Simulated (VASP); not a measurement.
# Cu3Sb (Pm-3m) in VASP: notebook

The runs below take Cu3Sb through single point, with PBEsol+D3(BJ).

Everything below comes from runs of VASP 6.6.1. Logs are shortened: lines on timing, memory, paths and dates and some standing lists are left out, and cuts for length are marked.

## Step 1: The cell of the first run

Symmetry: Pm-3m, No. 221, cubic system. Conventional cell: a = 3.845 Å, b = 3.845 Å, c = 3.845 Å, α = 90.00°, β = 90.00°, γ = 90.00°. Within 3.6 Å of Cu (site symmetry 4/mmm) lie 8 Cu at 2.72 Å and 4 Sb at 2.72 Å. Sb (site symmetry m-3m) has 12 Cu at 2.72 Å within 3.6 Å.

## Step 2: Single point, PBEsol+D3(BJ)

The input, INCAR:

```
SYSTEM = Cu3Sb
PREC     = Accurate       ! precision mode
ENCUT    = 520            ! plane-wave cutoff, eV
EDIFF    = 1E-6           ! SCF threshold, eV
ISMEAR   = 1              ! smearing method
SIGMA    = 0.15           ! smearing width, eV
LREAL    = .FALSE.        ! projectors in reciprocal space
LASPH    = .TRUE.         ! aspherical terms in the spheres
NELM     = 100            ! most SCF steps
ALGO     = Normal         ! electronic algorithm
ISIF     = 2              ! what is computed and relaxed
LWAVE    = .FALSE.        ! write WAVECAR
LCHARG   = .FALSE.        ! write CHGCAR
GGA      = PS             ! functional
IVDW     = 12             ! dispersion correction
NBANDS   = 27             ! bands
```

The input, KPOINTS:

```
regular mesh
0
G
  6 6 6
  0 0 0
```

The input, POSCAR:

```
Cu3Sb
1.0
    3.8446667863      0.0000000000      0.0000000000
    0.0000000000      3.8446667863      0.0000000000
    0.0000000000      0.0000000000      3.8446667863
Cu Sb
3 1
Direct
    0.5000000000      0.5000000000      0.0000000000
    0.5000000000      0.0000000000      0.5000000000
    0.0000000000      0.5000000000      0.5000000000
    0.0000000000      0.0000000000      0.0000000000
```

Potentials or basis: VASP PAW PBE potentials, release 64 (Cu, Sb).

The run is started by

```console
$ cat potpaw_PBE.64/Cu/POTCAR potpaw_PBE.64/Sb/POTCAR > POTCAR
$ mpirun -np 1 vasp_std > vasp.out
```

OUTCAR:

```text
SYSTEM = Cu3Sb
   PREC = Accurate
   ENCUT = 520
   EDIFF = 1E-6
   ISMEAR = 1
   LREAL = .FALSE.
   LASPH = .TRUE.
   NELM = 100
   ISIF = 2
   GGA = PS
   IVDW = 12
 IVDW          = 12

 ion  position               nearest neighbor table
   1  0.500  0.500  0.000-   2 2.72   3 2.72   4 2.72   2 2.72   3 2.72   2 2.72   4 2.72   2 2.72
                             3 2.72   4 2.72   3 2.72   4 2.72
   2  0.500  0.000  0.500-   1 2.72   3 2.72   4 2.72   1 2.72   4 2.72   1 2.72   3 2.72   1 2.72
                             3 2.72   4 2.72   4 2.72   3 2.72
   3  0.000  0.500  0.500-   1 2.72   2 2.72   4 2.72   1 2.72   4 2.72   2 2.72   4 2.72   4 2.72
                             1 2.72   2 2.72   1 2.72   2 2.72
   4  0.000  0.000  0.000-   1 2.72   2 2.72   3 2.72   2 2.72   3 2.72   1 2.72   3 2.72   3 2.72
                             1 2.72   2 2.72   2 2.72   1 2.72

  LATTYP: Found a simple cubic cell.
 ALAT       =     3.8446667863

  Lattice vectors:

 A1 = (   3.8446667863,   0.0000000000,   0.0000000000)
 A2 = (   0.0000000000,   3.8446667863,   0.0000000000)
 A3 = (   0.0000000000,   0.0000000000,   3.8446667863)

Analysis of symmetry for initial positions (statically):
=====================================================================
 Subroutine PRICEL returns:
 Original cell was already a primitive cell.

 Routine SETGRP: Setting up the symmetry group for a
 simple cubic supercell.

 Subroutine GETGRP returns: Found 48 space group operations
 (whereof 48 operations were pure point group operations)
 out of a pool of 48 trial point group operations.

The static configuration has the point symmetry O_h .

Analysis of symmetry for dynamics (positions and initial velocities):
=====================================================================
 Subroutine PRICEL returns:
 Original cell was already a primitive cell.

 Routine SETGRP: Setting up the symmetry group for a
 simple cubic supercell.

 Subroutine GETGRP returns: Found 48 space group operations
 (whereof 48 operations were pure point group operations)
 out of a pool of 48 trial point group operations.

The dynamic configuration has the point symmetry O_h .

 Subroutine INISYM returns: Found 48 space group operations
 (whereof 48 operations are pure point group operations),
 and found     1 'primitive' translations

----------------------------------------------------------------------------------------

                                     Primitive cell

  volume of cell :      56.8298

  direct lattice vectors                    reciprocal lattice vectors
     3.844666786  0.000000000  0.000000000     0.260100564  0.000000000  0.000000000
     0.000000000  3.844666786  0.000000000     0.000000000  0.260100564  0.000000000
     0.000000000  0.000000000  3.844666786     0.000000000  0.000000000  0.260100564

  length of vectors
     3.844666786  3.844666786  3.844666786     0.260100564  0.260100564  0.260100564

  position of ions in fractional coordinates (direct lattice)
     0.500000000  0.500000000  0.000000000
     0.500000000  0.000000000  0.500000000
     0.000000000  0.500000000  0.500000000
     0.000000000  0.000000000  0.000000000

  ion indices of the primitive-cell ions
   primitive index   ion index
                 1           1
                 2           2
                 3           3
                 4           4

----------------------------------------------------------------------------------------

 KPOINTS: regular mesh

Automatic generation of k-mesh.
 Grid dimensions read from file:
 generate k-points for:    6    6    6

 Generating k-lattice:

  Cartesian coordinates                     Fractional coordinates (reciprocal lattice)
     0.043350094  0.000000000  0.000000000     0.166666667  0.000000000  0.000000000
     0.000000000  0.043350094  0.000000000     0.000000000  0.166666667  0.000000000
     0.000000000  0.000000000  0.043350094     0.000000000  0.000000000  0.166666667

  Length of vectors
     0.043350094  0.043350094  0.043350094

  Shift w.r.t. Gamma in fractional coordinates (k-lattice)
     0.000000000  0.000000000  0.000000000

 Subroutine IBZKPT returns following result:
 ===========================================

 Found     20 irreducible k-points:

 Following reciprocal coordinates:
            Coordinates               Weight
  0.000000  0.000000  0.000000      1.000000
  0.166667  0.000000  0.000000      6.000000
  0.333333  0.000000  0.000000      6.000000
  0.500000  0.000000  0.000000      3.000000
  0.166667  0.166667  0.000000     12.000000
  0.333333  0.166667  0.000000     24.000000
[... 12 lines left out ...]
  0.500000  0.500000  0.333333      6.000000
  0.500000  0.500000  0.500000      1.000000
   k-points           NKPTS =     20   k-points in BZ     NKDIM =     20   number of bands    NBANDS=     27
   number of dos      NEDOS =    301   number of ions     NIONS =      4
   total plane-waves  NPLWV =  27000
   dimension x,y,z NGX =    30 NGY =   30 NGZ =   30
   dimension x,y,z NGXF=    60 NGYF=   60 NGZF=   60
   ions per type =               3   1
   NGX,Y,Z   is equivalent  to a cutoff of  12.97, 12.97, 12.97 a.u.
   NGXF,Y,Z  is equivalent  to a cutoff of  25.94, 25.94, 25.94 a.u.
 SYSTEM =  Cu3Sb
   PREC   = accura    normal or accurate (medium, high low for compatibility)
   ISTART =      0    job   : 0-new  1-cont  2-samecut
   ICHARG =      2    charge: 1-file 2-atom 10-const
   ISPIN  =      1    spin polarized calculation?
   LNONCOLLINEAR =      F non collinear calculations
   LSORBIT =      F    spin-orbit coupling
   LASPH  =      T    aspherical Exc in radial PAW
   ENCUT  =  520.0 eV  38.22 Ry    6.18 a.u.   7.15  7.15  7.15*2*pi/ulx,y,z
   NELM   =    100;   NELMIN=  2; NELMDL= -5     # of ELM steps
   EDIFF  = 0.1E-05   stopping-criterion for ELM
   LREAL  =      F    real-space projection
   EDIFFG = 0.1E-04   stopping-criterion for IOM
   NSW    =      0    number of steps for IOM
   IBRION =     -1    ionic relax: 0-MD 1-quasi-New 2-CG
   NFREE  =      0    steps in history (QN), initial steepest desc. (CG)
   ISIF   =      2    stress and relaxation
   ISYM   =      2    0-nonsym 1-usesym 2-fastsym
   POTIM  = 0.5000    time-step for ionic-motion
   TEBEG  =    0.0;   TEEND  =   0.0 temperature during run
   PSTRESS=    0.0 pullay stress
   NELECT =      38.0000    total number of electrons
   NUPDOWN=      -1.0000    fix difference up-down
   EMIN   =  10.00;   EMAX   =-10.00  energy-range for DOS
   EFERMI =   0.00;   METHOD = LEGACY
   ISMEAR =     1;   SIGMA  =   0.15  broadening in eV -4-tet -1-fermi 0-gaus
   EFERMI_NEDOS =   21; number of points for ismear=-14 and -15
   IALGO  =     38    algorithm
   IMIX   =      4    mixing-type and parameters
     AMIX     =   0.40;   BMIX     =  1.00
     AMIX_MAG =   1.60;   BMIX_MAG =  1.00
  volume/ion in A,a.u.               =      14.21        95.88
  Fermi-wavevector in a.u.,A,eV,Ry     =   1.431564  2.705263 27.883432  2.049374
  Thomas-Fermi vector in A             =   2.551286
   LORBIT       =      0    0 simple, 1 ext, 2 COOP (PROOUT), +10 PAW based schemes
   GGA     = PS    functional components
   LHFCALC =     F    Hartree Fock is set to
   AEXX    =    0.0000 exact exchange contribution
   IVDW    =    12    specifies the selected vdW correction
   LEPSILON=     F    determine dielectric tensor
   LRPA    =     F    only Hartree local field effects (RPA)
 non-spin polarized calculation
 Methfessel and Paxton  Order N= 1 SIGMA  =   0.15
  energy-cutoff  :      520.00
  volume of cell :       56.83
 maximum number of plane-waves:      1568
 NGX is ok and might be reduce to    30
   NGX = 15   NGY = 15   NGZ = 15

 number of electron      37.9999903 magnetization

 Free energy of the ion-electron system (eV)
  ---------------------------------------------------
  ext. energy  EPLUGINS =         0.00000000
  ---------------------------------------------------
  free energy    TOTEN  =       -17.20174086 eV

  energy without entropy =      -17.20132413  energy(sigma->0) =      -17.20160195

 E-fermi :   9.3447     XC(G=0): -12.3172

 val. band max:        9.3169937843   @ k =   0.5000   0.3333   0.1667
 cond. band min:       9.4674469957   @ k =   0.3333   0.3333   0.1667
 fundamental gap:      0.1504532114
 Fermi energy:         9.3447152110

 k-point     1 :       0.0000    0.0000    0.0000
  band No.  band energies     occupation
      1      -3.5229      2.00000
      2       4.1131      2.00000
      3       4.7854      2.00000
      4       4.7854      2.00000
      5       5.0834      2.00000
      6       5.0834      2.00000
[... 19 lines left out ...]
     26      18.3127      0.00000
     27      18.3127      0.00000

 k-point     2 :       0.1667    0.0000    0.0000
  band No.  band energies     occupation
      1      -3.2733      2.00000
      2       3.7729      2.00000
      3       4.4718      2.00000
      4       4.9268      2.00000
      5       5.0088      2.00000
      6       5.0088      2.00000
[... 19 lines left out ...]
     26      17.1461      0.00000
     27      18.1357      0.00000

 k-point     3 :       0.3333    0.0000    0.0000
  band No.  band energies     occupation
      1      -2.6117      2.00000
      2       2.0595      2.00000
      3       4.6858      2.00000
      4       4.8117      2.00000
      5       4.8117      2.00000
      6       5.2318      2.00000
[... 19 lines left out ...]
     26      17.7575      0.00000
     27      19.1182      0.00000

 k-point     4 :       0.5000    0.0000    0.0000
  band No.  band energies     occupation
      1      -2.0994      2.00000
      2       1.0764      2.00000
      3       4.7104      2.00000
      4       4.7104      2.00000
      5       4.8670      2.00000
      6       5.2971      2.00000
[... 19 lines left out ...]
     26      20.1774      0.00000
     27      20.1774      0.00000
[... 396 lines left out ...]
      4       4.4718      2.00000
      5       4.8752      2.00000
      6       5.1761      2.00000
[... 19 lines left out ...]
     26      21.1473      0.00000
     27      22.0068      0.00000

 k-point    19 :       0.5000    0.5000    0.3333
  band No.  band energies     occupation
      1      -0.6150      2.00000
      2       3.4915      2.00000
      3       3.4915      2.00000
      4       4.4871      2.00000
      5       4.5782      2.00000
      6       5.1659      2.00000
[... 19 lines left out ...]
     26      21.9907      0.00000
     27      23.1782      0.00000

 k-point    20 :       0.5000    0.5000    0.5000
  band No.  band energies     occupation
      1      -0.4671      2.00000
      2       4.4409      2.00000
      3       4.4409      2.00000
      4       4.4409      2.00000
      5       4.5102      2.00000
      6       4.5102      2.00000
[... 19 lines left out ...]
     26      22.7995      0.00000
     27      24.3200      0.00000

------------------------ aborting loop because EDIFF is reached ----------------------------------------

 Edisp (eV)   -2.19462

 E8    (eV) :    -1.4583

  FORCE on cell =-STRESS in cart. coord.  units (eV):
  Direction    XX          YY          ZZ          XY          YZ          ZX
  --------------------------------------------------------------------------------------
  -------------------------------------------------------------------------------------
  Total      -2.12378    -2.12378    -2.12378    -0.00000     0.00000    -0.00000
  in kB     -59.87486   -59.87486   -59.87486    -0.00000     0.00000    -0.00000
  external pressure =      -59.87 kB  Pullay stress =        0.00 kB

 VOLUME and BASIS-vectors are now :
 -----------------------------------------------------------------------------
  energy-cutoff  :      520.00
  volume of cell :       56.83
      direct lattice vectors                 reciprocal lattice vectors
     3.844666786  0.000000000  0.000000000     0.260100564  0.000000000  0.000000000
     0.000000000  3.844666786  0.000000000     0.000000000  0.260100564  0.000000000
     0.000000000  0.000000000  3.844666786     0.000000000  0.000000000  0.260100564

 POSITION                                       TOTAL-FORCE (eV/Angst)
 -----------------------------------------------------------------------------------
      1.92233      1.92233      0.00000         0.000000      0.000000      0.000000
      1.92233      0.00000      1.92233         0.000000      0.000000      0.000000
      0.00000      1.92233      1.92233         0.000000      0.000000      0.000000
      0.00000      0.00000      0.00000         0.000000      0.000000      0.000000
 -----------------------------------------------------------------------------------
    total drift:                                0.000000      0.000000     -0.000000

  FREE ENERGIE OF THE ION-ELECTRON SYSTEM (eV)
  ---------------------------------------------------
  free  energy   TOTEN  =       -19.3963581808 eV

  energy  without entropy=      -19.3959414491  energy(sigma->0) =      -19.39621927
```

Wall time 21 s (1 thread of Intel Xeon Platinum 8488C (Sapphire Rapids), shared host); peak memory 0.19 GiB.

What came out:

| Quantity | Value |
| --- | --- |
| Free energy | -19.3964 eV |
| Pressure | -6.0 GPa |
| Band gap on the k mesh | zero (bands 19 and 20 overlap by 2.53 eV) |
| Dispersion energy per atom | -0.549 eV |

Levels at points of the mesh, in eV from the Fermi level:
| k point | band 15 | band 16 | band 17 | band 18 | band 19 | band 20 | band 21 | band 22 | band 23 | band 24 |
| --- | --- | --- | --- | --- | --- | --- | --- | --- | --- | --- |
| (0.00, 0.00, 0.00) | -2.51 | -2.46 | -2.26 | -2.26 | -2.26 | 0.60 | 3.24 | 3.24 | 7.48 | 7.48 |
| (0.50, 0.00, 0.00) | -2.98 | -2.62 | -2.26 | 0.85 | 0.85 | 1.62 | 3.12 | 3.12 | 3.98 | 4.33 |
| (0.50, 0.50, 0.00) | -2.99 | -2.84 | -2.81 | -1.84 | -1.84 | 2.63 | 3.87 | 5.48 | 5.48 | 6.24 |
| (0.50, 0.50, 0.50) | -3.00 | -2.40 | -2.40 | -2.40 | -1.93 | -1.68 | 0.80 | 0.80 | 0.80 | 13.45 |

Caveat: three body term missing; the cell stands under tension; the PAW data sets were made with another functional, which shifts forces and pressure a little; spin-orbit coupling is left out, which moves the levels of the heavy elements.

(Part 1 of 2 ends here.)
